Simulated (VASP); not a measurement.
# ZrSe2 (P-3m1): band edges, masses and strain

The runs below take ZrSe2 at its given cell and follow the band edges through several levels. The start is a cell from a database of measured crystal structures.

Calculated with VASP 6.6.1; PBE; plane waves and PAW (Zr_sv, Se), in the first sound run; inputs show where later runs differ.

The experiments to compare with:

“Stress-Tuned Optical Transitions in Layered 1T-MX2 (M= Hf, Zr, Sn; X= S, Se) Crystals” (2022, arxiv:2210.12074) quotes from earlier work for ZrSe2, 1T octahedral layered (bulk crystal): band gap (fundamental indirect gap, quoted from earlier experiment) 1.2 eV [Literature value; other experiments cited in the same table give 1.10 and 1.18 eV.].

The database entry behind the starting cell differs from later determinations by our own check (c about 0.8 % long), so it need not match the best structure at ambient conditions.

## Step 1: The structure

Symmetry: P-3m1, No. 164, trigonal system. The conventional cell has a = 3.798 Å, b = 3.798 Å, c = 6.192 Å, α = 90.00°, β = 90.00°, γ = 120.00°. Nearest to Zr lie 6 Se at 2.68 Å. Nearest to Se lie 3 Zr at 2.68 Å. Farther neighbours and most contacts between anions are not listed.

## Step 2: Relaxation of the atoms

The cell is kept as given; the atoms are relaxed first, so that no residual force shifts the band edges.

INCAR

```
SYSTEM = ZrSe2
PREC = Accurate
ENCUT = 400
EDIFF = 1E-06
NELM = 100
ISMEAR = 0
SIGMA = 0.02
LREAL = .FALSE.
ALGO = Normal
GGA = PE
NBANDS = 18
LASPH = .TRUE.
LORBIT = 11
LWAVE = .FALSE.
LCHARG = .FALSE.
KPAR = 4
IBRION = 2
NSW = 40
ISIF = 2
EDIFFG = -0.005
```

POSCAR

```
ZrSe2
1.0
    3.7980000000      0.0000000000      0.0000000000
   -1.8990000000      3.2891640000      0.0000000000
    0.0000000000      0.0000000000      6.1920000000
Zr Se
1 2
Direct
    0.0000000000      0.0000000000      0.0000000000
    0.3333330000      0.6666670000      0.2500000000
    0.6666670000      0.3333330000      0.7500000000
```

KPOINTS

```
Automatic mesh
0
Gamma
8 8 6
0 0 0
```

PAW data sets: Zr_sv and Se (PBE family, release 64).

Launch:

```bash
mpirun -np 4 vasp_std
```

What it wrote:

```text
[banner, memory and clock lines left out]
running    4 mpi-ranks, on    1 nodes
 distrk:  each k-point on    1 cores,    4 groups
 distr:  one band on    1 cores,    1 groups

 POSCAR found type information on POSCAR ZrSe
 POSCAR found :  2 types and       3 ions
 LDA part: xc-table for (Slater+PW92), standard interpolation
 POSCAR, INCAR and KPOINTS ok, starting setup
 FFT: planning ... GRIDC
 FFT: planning ... GRID_SOFT
 FFT: planning ... GRID
 WAVECAR not read
 entering main loop
       N       E                     dE             d eps       ncg     rms          rms(c)
DAV:   1     0.143263495841E+03    0.14326E+03   -0.10170E+04  1800   0.991E+02
DAV:   2    -0.130091941095E+02   -0.15627E+03   -0.15311E+03  2354   0.252E+02
DAV:   3    -0.210036497809E+02   -0.79945E+01   -0.79638E+01  2942   0.524E+01
DAV:   4    -0.211789441971E+02   -0.17529E+00   -0.17513E+00  2546   0.675E+00
DAV:   5    -0.211832339812E+02   -0.42898E-02   -0.42888E-02  2712   0.799E-01    0.132E+01
DAV:   6    -0.196167813226E+02    0.15665E+01   -0.54761E+00  2018   0.128E+01    0.529E+00
DAV:   7    -0.195639032472E+02    0.52878E-01   -0.42088E-01  2392   0.361E+00    0.262E+00
DAV:   8    -0.195631383572E+02    0.76489E-03   -0.86016E-02  2294   0.173E+00    0.461E-01
DAV:   9    -0.195641329924E+02   -0.99464E-03   -0.96862E-03  2110   0.669E-01    0.241E-01
DAV:  10    -0.195644201824E+02   -0.28719E-03   -0.89524E-04  2590   0.224E-01    0.814E-02
DAV:  11    -0.195644112255E+02    0.89570E-05   -0.32755E-05  2306   0.349E-02    0.258E-02
DAV:  12    -0.195644232478E+02   -0.12022E-04   -0.28738E-05  2004   0.318E-02    0.912E-03
DAV:  13    -0.195644243415E+02   -0.10938E-05   -0.10406E-06  1802   0.558E-03    0.331E-03
DAV:  14    -0.195644246190E+02   -0.27750E-06   -0.86905E-07  1570   0.511E-03
   1 F= -.19564425E+02 E0= -.19564425E+02  d E =-.195644E+02
 curvature:   0.00 expect dE= 0.000E+00 dE for cont linesearch  0.000E+00
 trial: gam= 0.00000 g(F)=  0.880E-02 g(S)=  0.000E+00 ort = 0.000E+00 (trialstep = 0.100E+01)
 search vector abs. value=  0.880E-02
 bond charge predicted
       N       E                     dE             d eps       ncg     rms          rms(c)
DAV:   1    -0.195700550142E+02   -0.56307E-02   -0.37030E-01  1812   0.266E+00    0.292E-01
DAV:   2    -0.195710344638E+02   -0.97945E-03   -0.13230E-02  2110   0.540E-01    0.135E-01
DAV:   3    -0.195710177454E+02    0.16718E-04   -0.14942E-04  2658   0.724E-02    0.806E-02
DAV:   4    -0.195710114652E+02    0.62802E-05   -0.60425E-05  2066   0.425E-02    0.851E-03
DAV:   5    -0.195710099777E+02    0.14875E-05   -0.10731E-05  1968   0.188E-02    0.647E-03
DAV:   6    -0.195710096069E+02    0.37084E-06   -0.90267E-07  1160   0.519E-03
   2 F= -.19571010E+02 E0= -.19571010E+02  d E =-.658499E-02
 trial-energy change:   -0.006585  1 .order   -0.006594   -0.008796   -0.004392
 step:   1.9973(harm=  1.9973)  dis= 0.02909  next Energy=   -19.573209 (dE=-0.878E-02)
 bond charge predicted
       N       E                     dE             d eps       ncg     rms          rms(c)
DAV:   1    -0.195722683221E+02   -0.12583E-02   -0.36745E-01  1810   0.265E+00    0.288E-01
DAV:   2    -0.195732483617E+02   -0.98004E-03   -0.13212E-02  2108   0.538E-01    0.131E-01
DAV:   3    -0.195732323227E+02    0.16039E-04   -0.14745E-04  2658   0.720E-02    0.787E-02
DAV:   4    -0.195732260429E+02    0.62798E-05   -0.59886E-05  2094   0.422E-02    0.840E-03
DAV:   5    -0.195732245592E+02    0.14837E-05   -0.11586E-05  1968   0.194E-02    0.690E-03
DAV:   6    -0.195732242140E+02    0.34514E-06   -0.67933E-07  1164   0.454E-03
   3 F= -.19573224E+02 E0= -.19573224E+02  d E =-.879960E-02
 curvature:  -1.00 expect dE=-0.433E-06 dE for cont linesearch -0.433E-06
 trial: gam=-0.00697 g(F)=  0.434E-06 g(S)=  0.000E+00 ort = 0.618E-04 (trialstep = 0.120E+01)
 search vector abs. value=  0.121E-09
 reached required accuracy - stopping structural energy minimisation
```

Run time: 16 s. Hardware: 4 MPI ranks of Intel Xeon 6975P-C (Granite Rapids), shared host; peak memory 0.78 GiB.

Lines that name or quote the potential files are left out of all logs, and their timing lines are given in words.

Parts of OUTCAR (step 2):

```text
ion  position               nearest neighbor table
   1  0.000  0.000  0.000-   2 2.68   3 2.68   2 2.68   3 2.68   3 2.68   2 2.68
   2  0.333  0.667  0.250-   1 2.68   1 2.68   1 2.68
   3  0.667  0.333  0.750-   1 2.68   1 2.68   1 2.68

  LATTYP: Found a hexagonal cell.
 ALAT       =     3.7980000000
 C/A-ratio  =     1.6303317536

 Subroutine GETGRP returns: Found 12 space group operations
 (whereof 12 operations were pure point group operations)

The static configuration has the point symmetry D_3d.

 Found     50 irreducible k-points:

   k-points           NKPTS =     50   k-points in BZ     NKDIM =     50   number of bands    NBANDS=     18

   dimension x,y,z NGX =    28 NGY =   28 NGZ =   40
   dimension x,y,z NGXF=    56 NGYF=   56 NGZF=   80

   ENCUT  =  400.0 eV  29.40 Ry    5.42 a.u.   6.19  6.19 10.10*2*pi/ulx,y,z

   NELECT =      24.0000    total number of electrons

 k-points in reciprocal lattice and weights: Automatic mesh
   0.00000000  0.00000000  0.00000000       0.003
   0.12500000 -0.00000000  0.00000000       0.016
   0.25000000 -0.00000000  0.00000000       0.016
   0.37500000 -0.00000000  0.00000000       0.016
   0.50000000 -0.00000000  0.00000000       0.008
   0.12500000  0.12500000  0.00000000       0.016
   0.25000000  0.12500000  0.00000000       0.031
   0.37500000  0.12500000  0.00000000       0.031
   0.25000000  0.25000000  0.00000000       0.016
[...]
0.25000000  0.25000000  0.50000000       0.016
   0.37500000  0.25000000  0.50000000       0.016

 average (electrostatic) potential at core
       1 -80.2338       2 -53.3711       3 -53.3711

 E-fermi :   4.4238

 k-point     1 :       0.0000    0.0000    0.0000
  band No.  band energies     occupation
    ...
      8       1.6342      2.00000
      9       1.6342      2.00000
     10       4.2291      2.00000
     11       4.2291      2.00000
     12       4.2818      2.00000
     13       5.3220      0.00000
     14       5.3220      0.00000
     15       5.7541      0.00000
     16       8.4503      0.00000
     17       8.4503      0.00000
    ...

 k-point     2 :       0.1250   -0.0000    0.0000
  band No.  band energies     occupation
    ...
      8       1.4288      2.00000
      9       1.7094      2.00000
     10       3.1151      2.00000
     11       3.7446      2.00000
     12       4.2062      2.00000
     13       5.3573      0.00000
     14       5.8152      0.00000
     15       6.0151      0.00000
     16       8.0967      0.00000
     17       8.4315      0.00000
    ...

 k-point     3 :       0.2500   -0.0000    0.0000
  band No.  band energies     occupation
    ...
      8       1.1189      2.00000
      9       1.5674      2.00000
     10       1.8441      2.00000
     11       3.1802      2.00000
     12       3.5788      2.00000
     13       5.0935      0.00000
     14       6.3524      0.00000
     15       6.5029      0.00000
     16       8.4552      0.00000
     17       8.6324      0.00000
    ...

  Total        0.1608184      0.1608184      0.6737764     -0.0000000      0.0000000      0.0000000
  in kB        3.3310026      3.3310017     13.9558075     -0.0000000      0.0000000      0.0000000
  external PRESSURE =       6.8726039 kB  Pullay stress =       0.0000000 kB

  energy-cutoff  :      400.00
  volume of cell :       77.35
      direct lattice vectors                 reciprocal lattice vectors
     3.798000000  0.000000000  0.000000000     0.263296472  0.152014311  0.000000000
    -1.899000000  3.289164000  0.000000000     0.000000000  0.304028622  0.000000000
     0.000000000  0.000000000  6.192000000     0.000000000  0.000000000  0.161498708

 POSITION                                       TOTAL-FORCE (eV/Angst)
 -----------------------------------------------------------------------------------
      0.00000      0.00000      0.00000        -0.000000      0.000000     -0.000000
     -0.00000      2.19278      1.57709        -0.000000      0.000000      0.002121
      1.89900      1.09639      4.61491         0.000000      0.000000     -0.002121
 -----------------------------------------------------------------------------------
    total drift:                                0.000000      0.000000      0.000000

  FREE ENERGIE OF THE ION-ELECTRON SYSTEM (eV)
  ---------------------------------------------------
  free  energy   TOTEN  =       -19.5732242140 eV

  energy  without entropy=      -19.5732242140  energy(sigma->0) =      -19.57322421

 reached required accuracy - stopping structural energy minimisation

 total charge
# of ion       s       p       d       tot
------------------------------------------
    1        2.167   6.006   1.450   9.623
    2        1.463   2.396   0.027   3.886
    3        1.463   2.396   0.027   3.886
--------------------------------------------------
tot          5.092  10.799   1.505  17.396

[... 3 further parts left out ...]
```

CONTCAR:

```
ZrSe2
   1.00000000000000
     3.7980000000000000    0.0000000000000000    0.0000000000000000
    -1.8990000000000000    3.2891640000000000    0.0000000000000000
     0.0000000000000000    0.0000000000000000    6.1920000000000002
  Zr              Se
     1     2
Direct
     0.0000000000000000    0.0000000000000000    0.0000000000000000
     0.3333330000000032    0.6666669999999968    0.2546983658867179
     0.6666669999999968    0.3333330000000032    0.7453016341132821
```

The gap is read on the k-mesh alone, so it is an upper bound where the band edges lie off the mesh. The run keeps the 12 symmetry operations of its start, so it cannot find a distortion of lower symmetry.

The steps of the relaxation:

```tsv
step	energy less that of the first step (eV)	largest force (eV/Å)
1	0.0000	0.3019
2	-0.0066	0.1508
3	-0.0088	0.0021
```

The atoms that moved most (Å):

```tsv
atom	dx	dy	dz	length
Se2	0.000	0.000	0.029	0.029
Se3	0.000	0.000	-0.029	0.029
```

The relaxed structure:

```xyz
3
Lattice="3.7980 0.0000 0.0000 -1.8990 3.2892 0.0000 0.0000 0.0000 6.1920" Properties=species:S:1:pos:R:3 pbc="T T T"
Zr    0.0000    0.0000    0.0000
Se    0.0000    2.1928    1.5771
Se    1.8990    1.0964    4.6149
```

This step gave:

```
SCF cycles                     : 26
electrons                      : 24
bands                          : 18
irreducible k-points           : 50
symmetry operations            : 12
free energy (TOTEN)            : -19.57 eV
Fermi energy                   : 4.424 eV
pressure                       : 0.6873 GPa
metallic                       : no
valence top at k               : 0, 0, 0
conduction bottom at k         : 0.5, 0, 0.5
least direct gap at k          : 0, 0, 0
gap on the k-mesh              : 0.2962 eV
least direct gap on the k-mesh : 1.040 eV
```

The relaxation ends 2.9 meV an atom lower, with a largest force of 0.0021 eV/Å.

(Part 1 of 11 ends here.)

[Lines on the potential files, build, host, timing and source positions are cut from VASP's logs without a mark.]

[Logs are printed without paths, hosts, clocks, repeated set-up lines and the standing remarks that a program may print on its own settings, such as how far it seeks lower states.]

[Hosts, paths, dates, database ids (printed as entryN), source tags and the programs' standing remarks are cut or masked in the printed files.]

[In band tables of VASP the shares of atoms and orbitals are scaled to a sum of 1 inside the atoms' spheres.]

[Gaps and slopes under strain along one axis are those of the sampled path and mesh points; where strain splits equal valleys, another of them can be the edge.]
